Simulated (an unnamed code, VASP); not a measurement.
# ZrN in two plane-wave programs, part 2 of 2

One calculation is typed for both programs; each brings its own data sets. How far apart do they land? The cell is taken from a series of runs on this material, whose earlier steps may have relaxed, scaled, displaced or heated it; both programs get it as it stands.

VASP 6.6.1 and the unnamed code.

So far: Set-up; the unnamed code: relaxation of cell and atoms, PBE with D3(BJ); VASP: relaxation of cell and atoms, PBE with D3(BJ); Side by side.

### 5. The unnamed code: zone-centre phonons, PBE with D3(BJ)

Level of this step: the unnamed code beside VASP: Kohn-Sham DFT, plane waves, PBE with D3(BJ) (unnamed code).

Second derivatives magnify differences that forces hide, and they need a tight electronic threshold.

The cell is taken from a series of runs on this material, whose earlier steps may have relaxed, scaled, displaced or heated it; both programs get it as it stands.

Input file input.yaml:

```yaml
crystal:
  lattice:
    - [0.0, 2.27943802, 2.27943802]
    - [2.27943802, 0.0, 2.27943802]
    - [2.27943802, 2.27943802, 0.0]
  atoms:
    - { symbol: Zr, position: [0.5, 0.5, 0.5] }
    - { symbol: "N", position: [0.0, 0.0, 0.0] }
kpoints:
  mp_grid: { grid: [20, 20, 20] }
hamiltonian:
  xc: pbe
  dispersion: d3bj
scf:
  occupations: { method: methfessel_paxton, width: 0.2 }
output:
  eigenvalues: true
phonons:
  method: dfpt
```

Run with:

```console
> dft run input.yaml --threads 4 --pin off --max-ram 7168MiB --backend cpu --events-out ev --progress --plain --runs-dir out
```

Numbers of over 12 decimals in the logs are rounded to 6 here.

What it wrote:

```text
[...]
Crystal: 2 atoms, lattice volume = 23.687 Å³
Basis set: ecut = 420 eV, 459 PW (Γ), exchange–correlation on 48×48×48 points (8 copies of the dense FFT grid, shifted against one another)
Bands: 13, of which v1, the nominal top of the filled ones, is band 9 counted from 1 (8 counted from 0)
Symmetry: 48 space group operations
k-points: 641 of 8000 (irreducible under 8 space group operations, time reversal used)
[...]
pairwise dispersion correction: d3bj (s6 = 1.0, s8 = 0.7875, a1 = 0.4289, a2_bohr = 4.4407), with the weights of each atom's references fixed at the reference crystal's, and the forces and stress that the weights' published response gives there kept as a pressure on the atom's counted neighbours (hamiltonian.dispersion)
  ASR residual per site (eV/Å²): 4.81e-5 1.14e-5
  Γ frequencies (cm⁻¹): 0.00 0.00 0.00 499.57 499.57 499.57
  non-analytic LO–TO correction: not included (Born effective charges unavailable; polar crystals: no LO–TO splitting at Γ)
[key lines of the parts left out:]
SCF converged after 8 iterations
Free energy (F): -4572.167245 eV
Fermi energy:    18.036491 eV
```

Run time: 26 s. Hardware: 4 threads of Arm Neoverse N1, shared host; peak memory 0.89 GiB.

### 6. VASP: zone-centre phonons, PBE with D3(BJ)

The same cell, functional, mesh and smearing now go to VASP, with its own data sets.

Input file INCAR:

```
SYSTEM = ZrN
PREC = Accurate
ENCUT = 600
EDIFF = 1E-08
NELM = 120
ISMEAR = 1
SIGMA = 0.2
LREAL = .FALSE.
ALGO = Normal
GGA = PE
IVDW = 12
NBANDS = 14
LASPH = .TRUE.
LORBIT = 11
LWAVE = .FALSE.
LCHARG = .FALSE.
ISIF = 2
IBRION = 6
NFREE = 2
POTIM = 0.015
NSW = 1
GGA_COMPAT = .FALSE.
KPAR = 2
```

Input file POSCAR:

```
ZrN
1.0
    0.0000000000      2.2794380200      2.2794380200
    2.2794380200      0.0000000000      2.2794380200
    2.2794380200      2.2794380200      0.0000000000
Zr N
1 1
Direct
    0.5000000000      0.5000000000      0.5000000000
    0.0000000000      0.0000000000      0.0000000000
```

Input file KPOINTS:

```
Automatic mesh
0
Gamma
20 20 20
0 0 0
```

The projector-augmented-wave data sets are Zr_sv and N (PBE family, release 64).

Run with:

```console
> mpirun -np 2 vasp_std
```

What it wrote:

```text
[... set-up lines as in an earlier step ...]
 entering main loop
       N       E                     dE             d eps       ncg     rms          rms(c)
DAV:   1     0.125117306083E+03    0.12512E+03   -0.97746E+03  7168   0.134E+03
DAV:   2    -0.163356438392E+02   -0.14145E+03   -0.13332E+03  9132   0.354E+02
DAV:   3    -0.237287534173E+02   -0.73931E+01   -0.73444E+01 11760   0.748E+01
DAV:   4    -0.238182902949E+02   -0.89537E-01   -0.89506E-01  8642   0.624E+00
[...]
DAV:  13    -0.203599034378E+02    0.28543E-06   -0.27802E-07  9776   0.540E-03    0.103E-03
DAV:  14    -0.203599034150E+02    0.22752E-07   -0.11079E-08  6020   0.111E-03    0.494E-04
DAV:  15    -0.203599034181E+02   -0.31209E-08   -0.34134E-09  4328   0.706E-04
   1 F= -.21227251E+02 E0= -.21227133E+02  d E =-.354482E-03
[...]
2 F= -.21225992E+02 E0= -.21225871E+02  d E =-.361657E-03
[...]
3 F= -.21225992E+02 E0= -.21225871E+02  d E =-.361663E-03
[...]
4 F= -.21225992E+02 E0= -.21225871E+02  d E =-.361663E-03
[...]
5 F= -.21225992E+02 E0= -.21225871E+02  d E =-.361668E-03
 Finite differences progress:
  Degree of freedom:   2/  2
  Displacement:        2/  2
  Total:               4/  4
```

From OUTCAR (step 6):

```text
 Edisp (eV)   -0.86735

 Edisp (eV)   -0.86735

  Total       0.03511     0.02485     0.02485     0.00000     0.00000     0.00000
  in kB       2.37478     1.68115     1.68115     0.00000     0.00000     0.00000
  external pressure =        1.91 kB  Pullay stress =        0.00 kB

 POSITION                                       TOTAL-FORCE (eV/Angst)
 -----------------------------------------------------------------------------------
      2.27944      2.27944      2.27944        -0.167834      0.000000      0.000000
     -0.01500      0.00000      0.00000         0.167834      0.000000      0.000000
 -----------------------------------------------------------------------------------
    total drift:                               -0.000051     -0.000000     -0.000000

  FREE ENERGIE OF THE ION-ELECTRON SYSTEM (eV)
  ---------------------------------------------------
  free  energy   TOTEN  =       -21.2259916667 eV

  energy  without entropy=      -21.2256299984  energy(sigma->0) =      -21.22587111

[... 1 part as in an earlier step ...]

[... 2 further parts left out ...]
[key lines of the parts left out:]
E-fermi :  12.2247
```

Levels, forces or a CONTCAR printed for this step are those of its last displaced cell, not of the structure at rest.

### 7. Side by side

What differs besides the data sets and the points named for the pairs above, as far as they apply: the unnamed code takes the dispersion share of the force constants at frozen C6 weights, VASP differentiates the full forces; VASP uses finite displacements, the unnamed code perturbation theory. Total energies have different zeros and are not compared.

Compared:

| quantity | unnamed code | VASP | difference |
| --- | --- | --- | --- |
| optical mode 1 to 3 (cm⁻¹) | 499.6 | 500.7 | -0.22 % |

Modes are paired by rising frequency, not by their patterns, so a pair may set unlike modes beside each other; they are those without the splitting of longitudinal modes.

### 8. Summary of results

| Item | Value |
| --- | --- |
| difference in volume (relaxation of cell and atoms, PBE with D3(BJ)) | -0.058 % |
| r.m.s. difference of the optical zone-centre modes, each program's sorted by frequency (zone-centre phonons, PBE with D3(BJ)) | 1.1 cm⁻¹ |

In words: The difference in volume is -0.058 % (relaxation of cell and atoms, PBE with D3(BJ)), within the 1.2 % picked in this series as the mark of a large difference, as far as the stopping tolerances let one tell. 1 further pair of this series is not shown here. Such differences can come from data sets, numerical settings and the points named under the comparisons, not from the functional's error against experiment.

[Lines on the potential files, build, host, timing and source positions are cut from VASP's logs without a mark.]

[Logs are printed without paths, hosts, clocks, repeated set-up lines and the standing remarks that a program may print on its own settings, such as how far it seeks lower states.]

[Hosts, paths, dates, database ids (printed as entryN), source tags and the programs' standing remarks are cut or masked in the printed files.]

[VASP runs that did not converge can be left out without a line of their own.]
